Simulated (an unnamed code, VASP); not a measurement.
# Cross-check of BeTe between VASP and the unnamed code

Aim: how closely do two programs agree when they are given the same cell, functional and k mesh?

Calculated with the unnamed code; plane waves, with VASP 6.6.1 beside it; band structure at LDA, band structure at r2SCAN and dielectric response at LDA.

The database entry behind the starting cell differs from later determinations by our own check (an axis about 1.5 % short against later determinations), so it need not match the best structure at ambient conditions.

**1. The starting structure**

It takes space group F-43m (No. 216, cubic). The conventional cell has a = 5.540 Å, b = 5.540 Å, c = 5.540 Å, α = 90.00°, β = 90.00°, γ = 90.00°. Nearest to Te lie 4 Be at 2.40 Å. Nearest to Be lie 4 Te at 2.40 Å. Farther neighbours and most contacts between anions are not listed.

Structure file:

```cif
data_structure
_symmetry_space_group_name_H-M 'P 1'
_symmetry_Int_Tables_number 1
_cell_length_a 3.9174
_cell_length_b 3.9174
_cell_length_c 3.9174
_cell_angle_alpha 60.000
_cell_angle_beta 60.000
_cell_angle_gamma 60.000
_cell_volume 42.51
loop_
_atom_site_label
_atom_site_type_symbol
_atom_site_fract_x
_atom_site_fract_y
_atom_site_fract_z
_atom_site_occupancy
Te1 Te 0.75000 0.75000 0.75000 1
Be2 Be 0.00000 0.00000 0.00000 1
```

**2. The unnamed code: band structure, LDA**

The unnamed code runs on its default PAW (the set named soft_2) files.

The same path points are solved in both programs, so levels can be compared one by one.

input.yaml

```yaml
crystal:
  lattice:
    - [0.0, 2.77, 2.77]
    - [2.77, 0.0, 2.77]
    - [2.77, 2.77, 0.0]
  atoms:
    - { symbol: Te, position: [0.75, 0.75, 0.75] }
    - { symbol: Be, position: [0.0, 0.0, 0.0] }
hamiltonian:
  xc: lda
  pseudopotentials: { kind: paw }
kpoints:
  mp_grid: { grid: [6, 6, 6] }
  band_path:
    path:
      - [0.0, 0.0, 0.0]
      - [0.16667, 0.0, 0.16667]
      - [0.33333, 0.0, 0.33333]
      - [0.5, 0.0, 0.5]
      - [0.5, 0.08333, 0.58333]
      - [0.5, 0.19444, 0.69444]
      - [0.5, 0.25, 0.75]
      - [0.45833, 0.29167, 0.75]
      - [0.40278, 0.34722, 0.75]
      - [0.375, 0.375, 0.75]
      - [0.20833, 0.20833, 0.41667]
      - [0.08333, 0.08333, 0.16667]
      - [0.0, 0.0, 0.0]
      - [0.22222, 0.22222, 0.22222]
      - [0.38889, 0.38889, 0.38889]
      - [0.51389, 0.47222, 0.51389]
      - [0.55556, 0.38889, 0.55556]
      - [0.61111, 0.27778, 0.61111]
      - [0.61111, 0.25, 0.63889]
      - [0.56944, 0.25, 0.68056]
      - [0.51389, 0.25, 0.73611]
      - [0.5, 0.27778, 0.72222]
      - [0.5, 0.38889, 0.61111]
      - [0.5, 0.47222, 0.52778]
      - [0.48611, 0.48611, 0.52778]
      - [0.43056, 0.43056, 0.63889]
      - [0.38889, 0.38889, 0.72222]
      - [0.59722, 0.19444, 0.59722]
      - [0.55556, 0.11111, 0.55556]
      - [0.5, 0.0, 0.5]
    npoints: 1
scf:
  occupations: { method: gaussian, width: 0.03 }
  n_extra_bands: 7
output:
  forces: true
  stress: true
  eigenvalues: true
```

The run is started by

```sh
> dft run input.yaml --threads 2 --pin off --max-ram 4608MiB --backend cpu --events-out ev --progress --plain --runs-dir out
```

Numbers of over 12 decimals in the logs are rounded to 6 here.

What it wrote:

```text
scf.n_extra_bands = 7 over 9 filled bands (N_el = 18.0): the run solves 16 bands
Engine: dft, x86_64-unknown-linux-gnu
Pseudopotentials: kind: paw
Pseudopotential: Te, paw, valence charge 16, recommended cutoff 420 eV (normal), Te.paw
Pseudopotential: Be, paw, valence charge 2, recommended cutoff 420 eV (normal), Be.paw
Functional definition: SPW92
  exchange = slater_x
  correlation = pw_c
Crystal: 2 atoms, lattice volume = 42.508 Å³
Basis set: ecut = 420 eV, 869 PW (Γ)
Bands: 16, of which v1, the nominal top of the filled ones, is band 9 counted from 1 (8 counted from 0)
Symmetry: 24 space group operations
Space group: F-43m (ITA 216), of the structure as read, at distance tolerance 3.5e-5 Å
k-points: 16 of 216 (time reversal used)
Non-local potential: Te, projectors of the file, l = 0: 2, l = 1: 2, l = 2: 2, l = 3: 2
Non-local potential: Be, projectors of the file, l = 0: 2, l = 1: 2, l = 2: 1
PAW form: soft (Blöchl's): semilocal exchange-correlation on the pseudo side does not see the compensation charge
PAW frozen core: Te, regenerated for the run's functional, and the local potential with it (the file was generated under x = pbe(κ = 0.804, μ = 0.219515), c = pbe(β = 0.066725))
PAW frozen core: Be, regenerated for the run's functional, and the local potential with it (the file was generated under x = pbe(κ = 0.804, μ = 0.219515), c = pbe(β = 0.066725))
PAW one-centre angular grid: Te, 590 points (default); XC on 64 Gauss nodes
PAW one-centre angular grid: Be, 110 points (default); XC on 64 Gauss nodes
Initial density: superposition of atomic densities (neutral atoms: chi_scale 0, normalization atom), corrected by the library's trained network
Initial wavefunctions: pseudopotential atomic-orbital guess
Functional: x = slater, c = lda
SCF iter   1: F=—  HF=-6916.147486 eV  |F-HF|=—  |Δ(HF+E_count)|=         —  Δρ=4.84e-3  dr2=7.91e-3  ethr=1.77e-3  ⟨swp⟩=6.4  Hψ=1593  notcnv=0  defer=2
preconditioner: auto → none  [insulator: Δε(μ)=1.801 eV  Ē_g=12.897 eV  σ=0.030 eV  W_gap=1.00  n_scr=14 (ndim 8)  ℏωp=16.1 eV  f_vac=0.007  D(μ)=0.00/eV (n_scr^D=0)  ε∞_Penn≈2.6]
SCF iter   2: F=—  HF=-6916.144811 eV  |F-HF|=—  |Δ(HF+E_count)|=   2.68e-3  Δρ=2.00e-3  dr2=6.63e-4  ethr=4.40e-5  ⟨swp⟩=2.1  Hψ=464  notcnv=0  defer=40
SCF iter   3: F=—  HF=-6916.144476 eV  |F-HF|=—  |Δ(HF+E_count)|=   3.35e-4  Δρ=7.64e-4  dr2=1.09e-4  ethr=3.68e-6  ⟨swp⟩=2.0  Hψ=355  notcnv=0  defer=40
SCF iter   4: F=—  HF=-6916.144461 eV  |F-HF|=—  |Δ(HF+E_count)|=   1.46e-5  Δρ=1.22e-4  dr2=3.97e-6  ethr=6.05e-7  ⟨swp⟩=1.9  Hψ=270  notcnv=0  defer=40
SCF iter   5: F=—  HF=-6916.144462 eV  |F-HF|=—  |Δ(HF+E_count)|=   6.20e-7  Δρ=1.46e-5  dr2=8.43e-8  ethr=2.21e-8  ⟨swp⟩=2.2  Hψ=360  notcnv=0  defer=40
SCF iter   6: F=-6916.144462 eV  HF=-6916.144462 eV  |F-HF|=3.64e-12  |Δ(HF+E_count)|=   1.23e-8  Δρ=9.83e-7  dr2=2.40e-10  ethr=4.69e-10  ⟨swp⟩=6.8  Hψ=1209  notcnv=0
SCF 1 converged in 6 iterations: F = -6916.144462 eV  dr2 = 2.40e-10
  greatest PAW one-centre occupation: 0.999 electrons in one spin orbital (limit 2), on the Te atom at site 0 (counted from 0), in its partial waves of l = 2
NSCF: frozen V_eff on 30 k-points
SCF converged after 6 iterations
Free energy (F): -6916.144462 eV
Harris-Foulkes:  -6916.144462 eV  (|F-HF|=3.64e-12)
Internal energy: -6916.144462 eV  (E = F + TS)
E sigma→0 (E₀):  -6916.144462 eV
Fermi energy:    8.709907 eV
--- Per-component energies (eV) ---
  E_band       = -262.046537
  E_kinetic    = 202.529419
  E_local      = -1335.446621  (includes V_loc(G=0)·N_el)
  E_nonlocal   = -299.241958
  E_hartree    = 840.805645
  E_xc         = -143.472375
  E_vxc        = -125.807995  (∫ρ·V_xc dr)
  E_paw        = -4566.111504  (= ΣΔE_a)
  E_vpaw       = -385.690884  (= ΣTr[D̂ρ^β])
  E_aug_tail   = -0.000224  (compensation charges beyond the density's cutoff)
  E_ewald      = -1615.915793
  E_core_change = 0.708948  (= ΣΔE_core)
  E_smearing   = -0.000000  (= −TS)
  E_closure    = -0.000000  (closes the sum)
  Σ components = -6916.144462   (vs F -6916.144462, Δ=0.00e0)
--- Forces (eV/Å), atoms counted from 1 ---
  atom   1  Te    -0.00000000     0.00000000     0.00000000
  atom   2  Be    -0.00000000     0.00000000    -0.00000000
  max |Σ_I F_I| component: 3.19e-16 eV/Å
--- Stress (GPa, compression-positive) ---
        0.553571      -0.000000      -0.000000
        0.000000       0.553571       0.000000
       -0.000000       0.000000       0.553571
  P = ⅓ Tr σ = 0.5536 GPa (5.536 kbar)
--- Band table (eV; the first three rows and the last of 16) ---
  k-point 0: bands = [... 5 lower, -4.8529, 7.8255, 7.8255, 7.8255, 11.4036, 11.4036, 11.4036, 11.8784, ... 3 higher]
  k-point 1: bands = [... 5 lower, -4.5784, 5.7314, 7.4157, 7.4157, 11.3510, 11.9798, 11.9798, 13.8303, ... 3 higher]
  k-point 2: bands = [... 5 lower, -3.8859, 3.1414, 6.8405, 6.8405, 11.1151, 12.4449, 12.4449, 15.5446, ... 3 higher]
  k-point 15: bands = [... 5 lower, -2.8532, 2.8606, 4.2117, 4.5096, 11.4479, 12.0962, 15.2687, 15.6403, ... 3 higher]
```

Elapsed: 1.2 s, on 2 threads of Intel Xeon 6975P-C (Granite Rapids), shared host; peak memory 0.32 GiB; 1.7 s of CPU time.

**3. VASP: band structure, LDA**

The same cell, functional (in two slightly different forms), mesh and smearing now go to VASP, with its own data sets and cutoff.

Lines of VASP's logs that name or quote its potential files are left out.

INCAR

```
SYSTEM = BeTe
PREC = Accurate
ENCUT = 350
EDIFF = 1E-06
NELM = 100
ISMEAR = 0
SIGMA = 0.03
LREAL = .FALSE.
ALGO = Normal
GGA = CA
NBANDS = 16
LORBIT = 11
LWAVE = .FALSE.
LCHARG = .FALSE.
KPAR = 4
```

POSCAR

```
BeTe
1.0
    0.0000000000      2.7700000000      2.7700000000
    2.7700000000      0.0000000000      2.7700000000
    2.7700000000      2.7700000000      0.0000000000
Te Be
1 1
Direct
    0.7500000000      0.7500000000      0.7500000000
    0.0000000000      0.0000000000      0.0000000000
```

KPOINTS

```
Automatic mesh
0
Gamma
6 6 6
0 0 0
```

KPOINTS_OPT

```
Line mode
10
Line-mode
Reciprocal
  0.00000000   0.00000000   0.00000000 GAMMA
  0.50000000   0.00000000   0.50000000 X

  0.50000000   0.00000000   0.50000000 X
  0.50000000   0.25000000   0.75000000 W

  0.50000000   0.25000000   0.75000000 W
  0.37500000   0.37500000   0.75000000 K

  0.37500000   0.37500000   0.75000000 K
  0.00000000   0.00000000   0.00000000 GAMMA

  0.00000000   0.00000000   0.00000000 GAMMA
  0.50000000   0.50000000   0.50000000 L

  0.50000000   0.50000000   0.50000000 L
  0.62500000   0.25000000   0.62500000 U

  0.62500000   0.25000000   0.62500000 U
  0.50000000   0.25000000   0.75000000 W

  0.50000000   0.25000000   0.75000000 W
  0.50000000   0.50000000   0.50000000 L

  0.50000000   0.50000000   0.50000000 L
  0.37500000   0.37500000   0.75000000 K

  0.62500000   0.25000000   0.62500000 U
  0.50000000   0.00000000   0.50000000 X
```

PAW data sets: Te and Be (LDA family, release 64).

The run is started by

```sh
> mpirun -np 4 vasp_std
```

What it wrote:

```text
[banner, memory and clock lines left out]
running    4 mpi-ranks, on    1 nodes
 distrk:  each k-point on    1 cores,    4 groups
 distr:  one band on    1 cores,    1 groups

 POSCAR found type information on POSCAR TeBe
 POSCAR found :  2 types and       2 ions
 LDA part: xc-table for (Slater(with rela. corr.)+CA(PZ))
 , standard interpolation
 POSCAR, INCAR and KPOINTS ok, starting setup
 FFT: planning ... GRIDC
 FFT: planning ... GRID_SOFT
 FFT: planning ... GRID
 WAVECAR not read
 entering main loop
       N       E                     dE             d eps       ncg     rms          rms(c)
DAV:   1     0.143116474648E+02    0.14312E+02   -0.25682E+03   512   0.298E+02
DAV:   2    -0.805941822154E+01   -0.22371E+02   -0.20832E+02   688   0.644E+01
DAV:   3    -0.893386251811E+01   -0.87444E+00   -0.87348E+00   616   0.125E+01
DAV:   4    -0.894341145810E+01   -0.95489E-02   -0.95484E-02   736   0.149E+00
DAV:   5    -0.894357676548E+01   -0.16531E-03   -0.16531E-03   624   0.187E-01    0.454E+00
DAV:   6    -0.877405611684E+01    0.16952E+00   -0.16522E-01   672   0.108E+00    0.264E+00
DAV:   7    -0.871853551802E+01    0.55521E-01   -0.12154E-01   624   0.107E+00    0.481E-01
DAV:   8    -0.871782175240E+01    0.71377E-03   -0.66404E-03   632   0.329E-01    0.111E-01
DAV:   9    -0.871788604612E+01   -0.64294E-04   -0.24157E-04   728   0.702E-02    0.399E-02
DAV:  10    -0.871788985042E+01   -0.38043E-05   -0.16311E-05   616   0.149E-02    0.161E-02
DAV:  11    -0.871788926957E+01    0.58085E-06   -0.15426E-06   664   0.478E-03
   1 F= -.87178893E+01 E0= -.87178893E+01  d E =-.332965E-25
 Start KPOINTS_OPT (optional k-point list driver)
k-point batch [1-16\100]
       N       E                     dE             ncg
DAV:   1     0.451263660507E+03   -0.23225E+04      512
DAV:   2     0.994638106190E+02   -0.35180E+03      704
DAV:   3     0.861488280020E+02   -0.13315E+02      656
DAV:   4     0.860113320557E+02   -0.13750E+00      696
DAV:   5     0.860086681813E+02   -0.26639E-02      656
DAV:   6     0.860086020624E+02   -0.66119E-04      712
DAV:   7     0.860086002706E+02   -0.17918E-05      640
DAV:   8     0.860086002195E+02   -0.51097E-07      568
[...]
k-point batch [97-100\100]
       N       E                     dE             ncg
DAV:   1     0.289820482653E+04   -0.92447E+03      128
DAV:   2     0.281695325931E+04   -0.81252E+02      168
DAV:   3     0.281425558943E+04   -0.26977E+01      176
DAV:   4     0.281422136911E+04   -0.34220E-01      168
DAV:   5     0.281422059209E+04   -0.77703E-03      176
DAV:   6     0.281422057090E+04   -0.21183E-04      144
DAV:   7     0.281422057027E+04   -0.63634E-06      184
```

OUTCAR, selected parts (step 3):

```text
ion  position               nearest neighbor table
   1  0.750  0.750  0.750-   2 2.40   2 2.40   2 2.40   2 2.40
   2  0.000  0.000  0.000-   1 2.40   1 2.40   1 2.40   1 2.40

  LATTYP: Found a face centered cubic cell.
 ALAT       =     5.5400000000

 Subroutine GETGRP returns: Found 24 space group operations
 (whereof 24 operations were pure point group operations)

The static configuration has the point symmetry T_d .

 Found     16 irreducible k-points:

   k-points           NKPTS =     16   k-points in BZ     NKDIM =     16   number of bands    NBANDS=     16

   dimension x,y,z NGX =    24 NGY =   24 NGZ =   24
   dimension x,y,z NGXF=    48 NGYF=   48 NGZF=   48

   ENCUT  =  350.0 eV  25.72 Ry    5.07 a.u.   5.98  5.98  5.98*2*pi/ulx,y,z

   NELECT =       8.0000    total number of electrons

 k-points in reciprocal lattice and weights: Automatic mesh
   0.00000000  0.00000000  0.00000000       0.005
   0.16666667  0.00000000  0.00000000       0.037
   0.33333333  0.00000000  0.00000000       0.037
   0.50000000  0.00000000  0.00000000       0.019
   0.16666667  0.16666667  0.00000000       0.028
   0.33333333  0.16666667  0.00000000       0.111
   0.50000000  0.16666667  0.00000000       0.111
  -0.33333333  0.16666667  0.00000000       0.111
  -0.16666667  0.16666667  0.00000000       0.056
[...]
-0.33333333  0.33333333  0.16666667       0.111
  -0.33333333  0.50000000  0.16666667       0.056

 average (electrostatic) potential at core
       1 -89.1409       2 -31.5646

 E-fermi :   5.7271

 k-point     1 :       0.0000    0.0000    0.0000
  band No.  band energies     occupation
      1      -7.1380      2.00000
      2       5.5143      2.00000
      3       5.5143      2.00000
      4       5.5143      2.00000
      5       9.0547      0.00000
      6       9.0547      0.00000
      7       9.0547      0.00000
      8       9.6039      0.00000
      9      13.7668      0.00000
    ...

 k-point     2 :       0.1667    0.0000    0.0000
  band No.  band energies     occupation
      1      -6.8616      2.00000
      2       3.4170      2.00000
      3       5.1015      2.00000
      4       5.1015      2.00000
      5       9.0256      0.00000
      6       9.6305      0.00000
      7       9.6305      0.00000
      8      11.5251      0.00000
      9      14.3526      0.00000
    ...

 k-point     3 :       0.3333    0.0000    0.0000
  band No.  band energies     occupation
      1      -6.1630      2.00000
      2       0.8187      2.00000
      3       4.5235      2.00000
      4       4.5235      2.00000
      5       8.7937      0.00000
      6      10.0887      0.00000
      7      10.0887      0.00000
      8      13.2094      0.00000
      9      14.9654      0.00000
    ...

  Total        0.2218394      0.2218394      0.2218394     -0.0000000      0.0000000      0.0000000
  in kB        8.3614167      8.3614167      8.3614167     -0.0000000      0.0000000      0.0000000
  external PRESSURE =       8.3614167 kB  Pullay stress =       0.0000000 kB

  energy-cutoff  :      350.00
  volume of cell :       42.51
      direct lattice vectors                 reciprocal lattice vectors
     0.000000000  2.770000000  2.770000000    -0.180505415  0.180505415  0.180505415
     2.770000000  0.000000000  2.770000000     0.180505415 -0.180505415  0.180505415
     2.770000000  2.770000000  0.000000000     0.180505415  0.180505415 -0.180505415

 POSITION                                       TOTAL-FORCE (eV/Angst)
 -----------------------------------------------------------------------------------
      4.15500      4.15500      4.15500        -0.000000      0.000000      0.000000
      0.00000      0.00000      0.00000         0.000000     -0.000000     -0.000000
 -----------------------------------------------------------------------------------
    total drift:                               -0.000000     -0.000000     -0.000000

  FREE ENERGIE OF THE ION-ELECTRON SYSTEM (eV)
  ---------------------------------------------------
  free  energy   TOTEN  =        -8.7178892696 eV

  energy  without entropy=       -8.7178892696  energy(sigma->0) =       -8.71788927

 total charge
# of ion       s       p       d       tot
------------------------------------------
    1        1.336   2.175   0.038   3.550
    2        0.378   0.614   0.000   0.992
--------------------------------------------------
tot          1.714   2.790   0.038   4.541

[... 3 further parts left out ...]
```

The run ends at a pressure of 0.84 GPa.

**4. Side by side**

Known differences besides the potentials themselves: the two LDA forms differ slightly; the data sets hold 18 valence electrons in the unnamed code (default PAW (the set named soft_2) files) and 8 in VASP; the cutoff is 420 eV in the unnamed code and 350 eV in VASP; VASP's log shows a relativistic correction to its local exchange, the unnamed code's none. Total energies have different zeros and are not compared.

The two programs side by side:

| quantity | unnamed code | VASP | difference |
| --- | --- | --- | --- |
| pressure (GPa) | 0.55 | 0.84 | -0.28 |
| gap over the path points (eV) | 1.769 | 1.748 | +0.020 |

Levels at points of the path, from each program's valence-band top (eV; 3 filled, then empty):

| k (reciprocal lattice) | unnamed code | VASP |
| --- | --- | --- |
| 0.000 0.000 0.000 | 0.00 0.00 0.00 3.58 3.58 3.58 | 0.00 0.00 0.00 3.54 3.54 3.54 |
| 0.167 0.000 0.167 | -1.74 -1.09 -1.09 2.95 5.20 5.21 | -1.74 -1.10 -1.10 2.92 5.17 5.17 |
| 0.333 0.000 0.333 | -4.14 -2.36 -2.36 2.13 3.42 7.98 | -4.14 -2.37 -2.37 2.11 3.38 7.92 |
| 0.500 0.000 0.500 | -5.33 -2.82 -2.82 1.77 2.62 9.97 | -5.35 -2.83 -2.83 1.75 2.58 9.91 |
| 0.500 0.083 0.583 | -5.23 -3.08 -3.01 2.29 3.09 9.25 | -5.25 -3.09 -3.02 2.27 3.05 9.22 |
| 0.500 0.194 0.694 | -4.86 -3.79 -3.39 4.18 4.75 6.77 | -4.88 -3.80 -3.40 4.15 4.70 6.74 |
| 0.500 0.250 0.750 | -4.73 -3.97 -3.45 5.25 5.49 5.60 | -4.75 -3.98 -3.47 5.21 5.42 5.58 |
| 0.458 0.292 0.750 | -4.80 -4.02 -3.17 4.11 5.43 6.44 | -4.82 -4.04 -3.19 4.08 5.38 6.42 |
| 0.403 0.347 0.750 | -4.92 -4.14 -2.51 2.79 5.30 7.71 | -4.94 -4.16 -2.52 2.76 5.25 7.66 |
| 0.375 0.375 0.750 | -4.94 -4.16 -2.38 2.59 5.28 8.05 | -4.96 -4.18 -2.40 2.56 5.23 7.99 |

Among the levels compared at these points, filled levels agree within 19 meV and empty ones within 66 meV.

(Part 1 of 2 ends here.)

[Lines on the potential files, build, host, timing and source positions are cut from VASP's logs without a mark.]

[Logs are printed without paths, hosts, clocks, repeated set-up lines and the standing remarks that a program may print on its own settings, such as how far it seeks lower states.]

[Hosts, paths, dates, database ids (printed as entryN), source tags and the programs' standing remarks are cut or masked in the printed files.]
